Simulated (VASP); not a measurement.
# InBi (R3m) in VASP: further runs

Runs on InBi. Level: PBEsol. Tasks: single point.

Program: VASP 6.6.1. These are calculated values, not measurements. Logs are shortened: lines on timing, memory, paths and dates and some standing lists are left out, and cuts for length are marked.

### 1 The cell of the first run

It takes space group R3m (No. 160, trigonal). The conventional cell has a = 4.785 Å, b = 4.785 Å, c = 11.721 Å, α = 90.00°, β = 90.00°, γ = 120.00°. Within 3.4 Å of In (site symmetry 3m) lie 4 Bi at 2.58 to 3.07 Å. Within 3.4 Å of Bi (site symmetry 3m) lie 4 In at 2.58 to 3.07 Å.

### 2 Single point, PBEsol (shortest bond scaled by 0.88)

File INCAR:

```
  PREC = Accurate
  ENCUT = 520
  EDIFF = 1E-7
  ISMEAR = -1
  SIGMA = 0.05
  LREAL = F
  LASPH = T
  NELM = 80
  ALGO = Normal
  ISIF = 2
  LWAVE = F
  LCHARG = F
  GGA = PS
  NBANDS = 21
```

File KPOINTS:

```
regular mesh
0
Gamma
  8 8 8
```

File POSCAR:

```
InBi
1.0
    0.0000000000      3.3835383100      3.3835383100
    3.3835383100      0.0000000000      3.3835383100
    3.3835383100      3.3835383100      0.0000000000
In Bi
1 1
Direct
   -0.0150000000     -0.0150000000     -0.0150000000
    0.7650000000      0.7650000000      0.7650000000
```

Potentials or basis: VASP PAW PBE potentials, release 64 (In_d, Bi_d).

Run with:

```bash
cat potpaw_PBE.64/In_d/POTCAR potpaw_PBE.64/Bi_d/POTCAR > POTCAR
mpirun -np 1 vasp_std > vasp.out
```

OUTCAR:

```text
PREC = Accurate
   ENCUT = 520
   EDIFF = 1E-7
   ISMEAR = -1
   LREAL = F
   LASPH = T
   NELM = 80
   ISIF = 2
   GGA = PS

 ion  position               nearest neighbor table
   1  0.985  0.985  0.985-   2 2.58   2 3.07   2 3.07   2 3.07
   2  0.765  0.765  0.765-   1 2.58   1 3.07   1 3.07   1 3.07

  LATTYP: Found a face centered cubic cell.
 ALAT       =     6.7670766200

  Lattice vectors:

 A1 = (   0.0000000000,   3.3835383100,   3.3835383100)
 A2 = (   3.3835383100,   0.0000000000,   3.3835383100)
 A3 = (   3.3835383100,   3.3835383100,   0.0000000000)

Analysis of symmetry for initial positions (statically):
=====================================================================
 Subroutine PRICEL returns:
 Original cell was already a primitive cell.

 Routine SETGRP: Setting up the symmetry group for a
 face centered cubic supercell.

 Subroutine GETGRP returns: Found  6 space group operations
 (whereof  6 operations were pure point group operations)
 out of a pool of 48 trial point group operations.

The static configuration has the point symmetry C_3v.

Analysis of symmetry for dynamics (positions and initial velocities):
=====================================================================
 Subroutine PRICEL returns:
 Original cell was already a primitive cell.

 Routine SETGRP: Setting up the symmetry group for a
 face centered cubic supercell.

 Subroutine GETGRP returns: Found  6 space group operations
 (whereof  6 operations were pure point group operations)
 out of a pool of 48 trial point group operations.

The dynamic configuration has the point symmetry C_3v.

 Subroutine INISYM returns: Found  6 space group operations
 (whereof  6 operations are pure point group operations),
 and found     1 'primitive' translations

----------------------------------------------------------------------------------------

                                     Primitive cell

  volume of cell :      77.4717

  direct lattice vectors                    reciprocal lattice vectors
     0.000000000  3.383538310  3.383538310    -0.147774298  0.147774298  0.147774298
     3.383538310  0.000000000  3.383538310     0.147774298 -0.147774298  0.147774298
     3.383538310  3.383538310  0.000000000     0.147774298  0.147774298 -0.147774298

  length of vectors
     4.785045767  4.785045767  4.785045767     0.255952593  0.255952593  0.255952593

  position of ions in fractional coordinates (direct lattice)
     0.985000000  0.985000000  0.985000000
     0.765000000  0.765000000  0.765000000

  ion indices of the primitive-cell ions
   primitive index   ion index
                 1           1
                 2           2

----------------------------------------------------------------------------------------

 KPOINTS: regular mesh

Automatic generation of k-mesh.
 Grid dimensions read from file:
 generate k-points for:    8    8    8

 Generating k-lattice:

  Cartesian coordinates                     Fractional coordinates (reciprocal lattice)
    -0.018471787  0.018471787  0.018471787     0.125000000  0.000000000  0.000000000
     0.018471787 -0.018471787  0.018471787     0.000000000  0.125000000  0.000000000
     0.018471787  0.018471787 -0.018471787     0.000000000  0.000000000  0.125000000

  Length of vectors
     0.031994074  0.031994074  0.031994074

  Shift w.r.t. Gamma in fractional coordinates (k-lattice)
     0.000000000  0.000000000  0.000000000

 Subroutine IBZKPT returns following result:
 ===========================================

 Found     65 irreducible k-points:

 Following reciprocal coordinates:
            Coordinates               Weight
  0.000000  0.000000  0.000000      1.000000
  0.125000  0.000000  0.000000      6.000000
  0.125000  0.125000  0.125000      2.000000
  0.250000  0.000000  0.000000      6.000000
  0.250000  0.250000  0.250000      2.000000
  0.375000  0.000000  0.000000      6.000000
[... 16 lines left out ...]
 -0.250000  0.125000  0.000000     12.000000
  0.125000  0.125000  0.375000      6.000000
 [... further k-points ...]
   k-points           NKPTS =     65   k-points in BZ     NKDIM =     65   number of bands    NBANDS=     21
   number of dos      NEDOS =    301   number of ions     NIONS =      2
   total plane-waves  NPLWV =  46656
   dimension x,y,z NGX =    36 NGY =   36 NGZ =   36
   dimension x,y,z NGXF=    72 NGYF=   72 NGZF=   72
   ions per type =               1   1
   NGX,Y,Z   is equivalent  to a cutoff of  12.51, 12.51, 12.51 a.u.
   NGXF,Y,Z  is equivalent  to a cutoff of  25.01, 25.01, 25.01 a.u.
 SYSTEM =  unknown system
   PREC   = accura    normal or accurate (medium, high low for compatibility)
   ISTART =      0    job   : 0-new  1-cont  2-samecut
   ICHARG =      2    charge: 1-file 2-atom 10-const
   ISPIN  =      1    spin polarized calculation?
   LNONCOLLINEAR =      F non collinear calculations
   LSORBIT =      F    spin-orbit coupling
   LASPH  =      T    aspherical Exc in radial PAW
   ENCUT  =  520.0 eV  38.22 Ry    6.18 a.u.   8.90  8.90  8.90*2*pi/ulx,y,z
   NELM   =     80;   NELMIN=  2; NELMDL= -5     # of ELM steps
   EDIFF  = 0.1E-06   stopping-criterion for ELM
   LREAL  =      F    real-space projection
   EDIFFG = 0.1E-05   stopping-criterion for IOM
   NSW    =      0    number of steps for IOM
   IBRION =     -1    ionic relax: 0-MD 1-quasi-New 2-CG
   NFREE  =      0    steps in history (QN), initial steepest desc. (CG)
   ISIF   =      2    stress and relaxation
   ISYM   =      2    0-nonsym 1-usesym 2-fastsym
   POTIM  = 0.5000    time-step for ionic-motion
   TEBEG  =    0.0;   TEEND  =   0.0 temperature during run
   PSTRESS=    0.0 pullay stress
   NELECT =      28.0000    total number of electrons
   NUPDOWN=      -1.0000    fix difference up-down
   EMIN   =  10.00;   EMAX   =-10.00  energy-range for DOS
   EFERMI =   0.00;   METHOD = LEGACY
   ISMEAR =    -1;   SIGMA  =   0.05  broadening in eV -4-tet -1-fermi 0-gaus
   EFERMI_NEDOS =   21; number of points for ismear=-14 and -15
   IALGO  =     38    algorithm
   IMIX   =      4    mixing-type and parameters
     AMIX     =   0.40;   BMIX     =  1.00
     AMIX_MAG =   1.60;   BMIX_MAG =  1.00
  volume/ion in A,a.u.               =      38.74       261.40
  Fermi-wavevector in a.u.,A,eV,Ry     =   1.166129  2.203663 18.501960  1.359856
  Thomas-Fermi vector in A             =   2.302646
   LORBIT       =      0    0 simple, 1 ext, 2 COOP (PROOUT), +10 PAW based schemes
   GGA     = PS    functional components
   LHFCALC =     F    Hartree Fock is set to
   AEXX    =    0.0000 exact exchange contribution
   IVDW    =     0    specifies the selected vdW correction
   LEPSILON=     F    determine dielectric tensor
   LRPA    =     F    only Hartree local field effects (RPA)
 non-spin polarized calculation
  energy-cutoff  :      520.00
  volume of cell :       77.47
 maximum number of plane-waves:      2120
   NGX = 17   NGY = 17   NGZ = 17

 number of electron      27.9999997 magnetization

 Free energy of the ion-electron system (eV)
  ---------------------------------------------------
  ext. energy  EPLUGINS =         0.00000000
  ---------------------------------------------------
  free energy    TOTEN  =        -6.72357342 eV

  energy without entropy =       -6.72099623  energy(sigma->0) =       -6.72228482

 E-fermi :   4.4002     XC(G=0):  -8.6585

 val. band max:        4.3179450630   @ k =   0.2500   0.0000   0.0000
 cond. band min:       4.4122771495   @ k =   0.1250   0.1250   0.1250
 fundamental gap:      0.0943320865
 Fermi energy:         4.4001877198

 k-point     1 :       0.0000    0.0000    0.0000
  band No.  band energies     occupation
      1     -18.2132      2.00000
      2     -18.1174      2.00000
      3     -18.1174      2.00000
      4     -18.0519      2.00000
      5     -18.0519      2.00000
      6     -10.4792      2.00000
[... 13 lines left out ...]
     20      12.3640      0.00000
     21      12.3641      0.00000

 k-point     2 :       0.1250    0.0000    0.0000
  band No.  band energies     occupation
      1     -18.2132      2.00000
      2     -18.1175      2.00000
      3     -18.1175      2.00000
      4     -18.0517      2.00000
      5     -18.0512      2.00000
      6     -10.4811      2.00000
[... 13 lines left out ...]
     20      11.6862      0.00000
     21      11.7807      0.00000

 k-point     3 :       0.1250    0.1250    0.1250
  band No.  band energies     occupation
      1     -18.2140      2.00000
      2     -18.1173      2.00000
      3     -18.1173      2.00000
      4     -18.0518      2.00000
      5     -18.0518      2.00000
      6     -10.4825      2.00000
[... 13 lines left out ...]
     20      11.5107      0.00000
     21      11.5107      0.00000

 k-point     4 :       0.2500    0.0000    0.0000
  band No.  band energies     occupation
      1     -18.2131      2.00000
      2     -18.1177      2.00000
      3     -18.1175      2.00000
      4     -18.0512      2.00000
      5     -18.0496      2.00000
      6     -10.4863      2.00000
[... 13 lines left out ...]
     20      11.3990      0.00000
     21      11.6733      0.00000

 k-point     5 :       0.2500    0.2500    0.2500
  band No.  band energies     occupation
      1     -18.2159      2.00000
      2     -18.1170      2.00000
      3     -18.1170      2.00000
      4     -18.0516      2.00000
      5     -18.0516      2.00000
      6     -10.4905      2.00000
[... 13 lines left out ...]
     20      11.1943      0.00000
     21      11.1943      0.00000
[... 382 lines left out ...]
     20      12.1668      0.00000
     21      12.5156      0.00000

 k-point    22 :      -0.3750    0.5000   -0.3750
  band No.  band energies     occupation
      1     -18.2178      2.00000
      2     -18.1166      2.00000
      3     -18.1165      2.00000
      4     -18.0514      2.00000
      5     -18.0509      2.00000
      6     -10.5014      2.00000
[... 13 lines left out ...]
     20      11.5974      0.00000
     21      12.5106      0.00000

 k-point    23 :      -0.2500    0.1250    0.0000
  band No.  band energies     occupation
      1     -18.2128      2.00000
      2     -18.1178      2.00000
      3     -18.1175      2.00000
      4     -18.0509      2.00000
      5     -18.0486      2.00000
      6     -10.4901      2.00000
[... 13 lines left out ...]
     20      11.2778      0.00000
     21      12.8654      0.00000

 k-point    24 :       0.1250    0.1250    0.3750
  band No.  band energies     occupation
      1     -18.2142      2.00000
      2     -18.1177      2.00000
      3     -18.1170      2.00000
      4     -18.0510      2.00000
      5     -18.0497      2.00000
      6     -10.4921      2.00000
[... 13 lines left out ...]
     20      11.2655      0.00000
     21      12.1673      0.00000

 [... further k-points ...]

------------------------ aborting loop because EDIFF is reached ----------------------------------------

  FORCE on cell =-STRESS in cart. coord.  units (eV):
  Direction    XX          YY          ZZ          XY          YZ          ZX
  --------------------------------------------------------------------------------------
  -------------------------------------------------------------------------------------
  Total        0.7243670      0.7243670      0.7243670      2.0927474      2.0927474      2.0927474
  in kB       14.9804879     14.9804879     14.9804879     43.2796863     43.2796863     43.2796863
  external PRESSURE =      14.9804879 kB  Pullay stress =       0.0000000 kB

 VOLUME and BASIS-vectors are now :
 -----------------------------------------------------------------------------
  energy-cutoff  :      520.00
  volume of cell :       77.47
      direct lattice vectors                 reciprocal lattice vectors
     0.000000000  3.383538310  3.383538310    -0.147774298  0.147774298  0.147774298
     3.383538310  0.000000000  3.383538310     0.147774298 -0.147774298  0.147774298
     3.383538310  3.383538310  0.000000000     0.147774298  0.147774298 -0.147774298

 POSITION                                       TOTAL-FORCE (eV/Angst)
 -----------------------------------------------------------------------------------
      6.66557      6.66557      6.66557         1.790328      1.790328      1.790328
      5.17681      5.17681      5.17681        -1.790328     -1.790328     -1.790328
 -----------------------------------------------------------------------------------
    total drift:                               -0.000287     -0.000287     -0.000287

  FREE ENERGIE OF THE ION-ELECTRON SYSTEM (eV)
  ---------------------------------------------------
  free  energy   TOTEN  =        -6.7235734169 eV

  energy  without entropy=       -6.7209962300  energy(sigma->0) =       -6.72228482
```

Run time: 64 s. Hardware: 1 thread of AMD EPYC 9R45 (Zen 5), shared host; peak memory 0.24 GiB.

Results:

- Free energy: -6.7236 eV
- Pressure: 1.5 GPa
- Largest force: 3.101 eV/Å
- Band gap on the k mesh: zero (bands 14 and 15 overlap by 0.72 eV)

Forces in eV/Å, atoms in the order of the input:
```
In   1.790  1.790  1.790
Bi  -1.790 -1.790 -1.790
```

Levels at points of the mesh, in eV from the Fermi level:
| k point | band 11 | band 12 | band 13 | band 14 | band 15 | band 16 | band 17 | band 18 |
| --- | --- | --- | --- | --- | --- | --- | --- | --- |
| (0.00, 0.00, 0.00) | -11.65 | -1.99 | -0.86 | 0.32 | 0.32 | 2.46 | 2.46 | 3.71 |
| (0.50, 0.00, 0.00) | -10.87 | -5.26 | -1.48 | -0.50 | -0.41 | 2.69 | 4.47 | 5.45 |
| (0.50, 0.50, 0.50) | -10.63 | -6.31 | -0.98 | -0.98 | 0.45 | 3.89 | 3.89 | 5.84 |
| (0.50, 0.50, 0.00) | -10.50 | -5.79 | -2.12 | -2.02 | 0.58 | 1.48 | 7.07 | 7.77 |

Caveat: the cell differs from its parent crystal (shortest bond scaled by 0.88); the PAW data sets were made with another functional, which shifts forces and pressure a little; spin-orbit coupling is left out, which moves the levels of the heavy elements.

### 3 Single point, PBEsol (shortest bond scaled by 0.7)

File INCAR:

```
SYSTEM = InBi
ALGO = Normal
EDIFF = 1E-7
ENCUT = 520
GGA = PS
ISIF = 2
ISMEAR = -1
LASPH = .TRUE.
LCHARG = .FALSE.
LREAL = .FALSE.
LWAVE = .FALSE.
NBANDS = 21
NELM = 100
PREC = Accurate
SIGMA = 0.05
```

File KPOINTS:

```
k-points
0
G
  8 8 8
  0 0 0
```

File POSCAR:

```
InBi
1.0
    0.0000000000      3.3835383100      3.3835383100
    3.3835383100      0.0000000000      3.3835383100
    3.3835383100      3.3835383100      0.0000000000
In Bi
1 1
Direct
   -0.0375000000     -0.0375000000     -0.0375000000
    0.7875000000      0.7875000000      0.7875000000
```

Potentials or basis: VASP PAW PBE potentials, release 64 (In_d, Bi_d).

Run with:

```bash
cat potpaw_PBE.64/In_d/POTCAR potpaw_PBE.64/Bi_d/POTCAR > POTCAR
mpirun -np 1 vasp_std > vasp.out
```

Run time: 62 s. Hardware: 1 thread of AMD EPYC 9R45 (Zen 5), shared host; peak memory 0.23 GiB.

It converged, with:

```
Free energy            : -1.5834 eV
Pressure               : 24.9 GPa
Largest force          : 21.293 eV/Å
Band gap on the k mesh : zero (bands 14 and 15 overlap by 0.42 eV)
```

Forces on the atoms (eV/Å):
```
In   12.294  12.294  12.294
Bi  -12.294 -12.294 -12.294
```

Stress tensor (GPa, compression positive):
```
24.87 28.45 28.45
28.45 24.87 28.45
28.45 28.45 24.87
```

Levels at points of the mesh, in eV from the Fermi level:
| k point | band 10 | band 11 | band 12 | band 13 | band 14 | band 15 | band 16 | band 17 | band 18 | band 19 |
| --- | --- | --- | --- | --- | --- | --- | --- | --- | --- | --- |
| (0.00, 0.00, 0.00) | -15.32 | -11.77 | -1.86 | -1.28 | 0.24 | 0.24 | 2.71 | 2.71 | 4.81 | 5.34 |
| (0.50, 0.00, 0.00) | -15.31 | -11.23 | -4.80 | -1.60 | -0.67 | 0.12 | 1.94 | 5.35 | 5.54 | 6.69 |
| (0.50, 0.50, 0.50) | -15.32 | -10.95 | -6.43 | -1.16 | -1.16 | 1.44 | 4.43 | 4.43 | 6.16 | 6.37 |
| (0.50, 0.50, 0.00) | -15.31 | -10.95 | -5.48 | -2.05 | -1.59 | -0.18 | 2.06 | 6.93 | 7.00 | 8.42 |

Caveat: the cell differs from its parent crystal (shortest bond scaled by 0.7); the cell stands under pressure; the PAW data sets were made with another functional, which shifts forces and pressure a little; spin-orbit coupling is left out, which moves the levels of the heavy elements.

### 4 Single point, PBEsol (shortest bond scaled by 0.64)

File INCAR:

```
PREC = Accurate
ENCUT = 520
EDIFF = 1E-6
ISMEAR = -1
SIGMA = 0.05
LREAL = F
LASPH = T
NELM = 80
ALGO = Normal
ISIF = 2
LWAVE = F
LCHARG = F
GGA = PS
NBANDS = 21
```

File KPOINTS:

```
regular mesh
0
Gamma
  8 8 8
```

File POSCAR:

```
InBi
1.0
    0.0000000000      3.3835383100      3.3835383100
    3.3835383100      0.0000000000      3.3835383100
    3.3835383100      3.3835383100      0.0000000000
In Bi
1 1
Direct
   -0.0450000000     -0.0450000000     -0.0450000000
    0.7950000000      0.7950000000      0.7950000000
```

Run with:

```bash
cat potpaw_PBE.64/In_d/POTCAR potpaw_PBE.64/Bi_d/POTCAR > POTCAR
mpirun -np 1 vasp_std > vasp.out
```

It took 58 s on 1 thread of AMD EPYC 9R45 (Zen 5), shared host; peak memory 0.23 GiB.

Results (log left out):

- Free energy: 3.4995 eV
- Pressure: 44.8 GPa
- Largest force: 37.848 eV/Å
- Band gap on the k mesh: zero (bands 14 and 15 overlap by 0.29 eV)

Forces in eV/Å, atoms in the order of the input:
```
In   21.851  21.851  21.851
Bi  -21.851 -21.851 -21.851
```

Stress tensor (GPa, compression positive):
```
44.82 47.57 47.57
47.57 44.82 47.57
47.57 47.57 44.82
```

Levels at points of the mesh, in eV from the Fermi level:
| k point | band 11 | band 12 | band 13 | band 14 | band 15 | band 16 | band 17 | band 18 |
| --- | --- | --- | --- | --- | --- | --- | --- | --- |
| (0.00, 0.00, 0.00) | -11.72 | -1.67 | -0.96 | 0.14 | 0.14 | 3.15 | 3.15 | 5.00 |
| (0.50, 0.00, 0.00) | -11.23 | -4.51 | -1.40 | -0.47 | 0.09 | 2.22 | 5.51 | 5.89 |
| (0.50, 0.50, 0.50) | -10.99 | -6.10 | -1.14 | -1.14 | 1.86 | 4.77 | 4.77 | 6.42 |
| (0.50, 0.50, 0.00) | -10.99 | -5.14 | -1.98 | -1.32 | -0.15 | 2.37 | 7.04 | 7.14 |

Caveat: the cell differs from its parent crystal (shortest bond scaled by 0.64); atoms lie so close that the PAW spheres overlap strongly, which falsifies energies and pressures; the cell stands under pressure; the PAW data sets were made with another functional, which shifts forces and pressure a little; spin-orbit coupling is left out, which moves the levels of the heavy elements.

### 5 The runs side by side

| cell | gap on the mesh (eV) | pressure (GPa) | largest force (eV/Å) |
| --- | --- | --- | --- |
| as given, shortest bond scaled by 0.88 | none | 1.5 | 3.10 |
| as given, shortest bond scaled by 0.7 | none | 24.9 | 21.29 |
| as given, shortest bond scaled by 0.64 | none | 44.8 | 37.85 |

Alike in all rows: task single point; level PBEsol; potentials or basis VASP PAW PBE potentials, release 64 (In_d, Bi_d); no spin polarisation; k mesh 8 × 8 × 8; cutoff (eV) 520; smearing fermi-dirac 0.05 eV.

Caveats: the PAW data sets were made with another functional, which shifts forces and pressure a little; spin-orbit coupling is left out, which moves the levels of the heavy elements; the cell stands under pressure (at least some runs); atoms lie so close that the PAW spheres overlap strongly, which falsifies energies and pressures (at least some runs).

Absolute energies hang on the potentials; compare differences alone.

The gap in the log of VASP goes by the Fermi energy; the results here count the filled bands.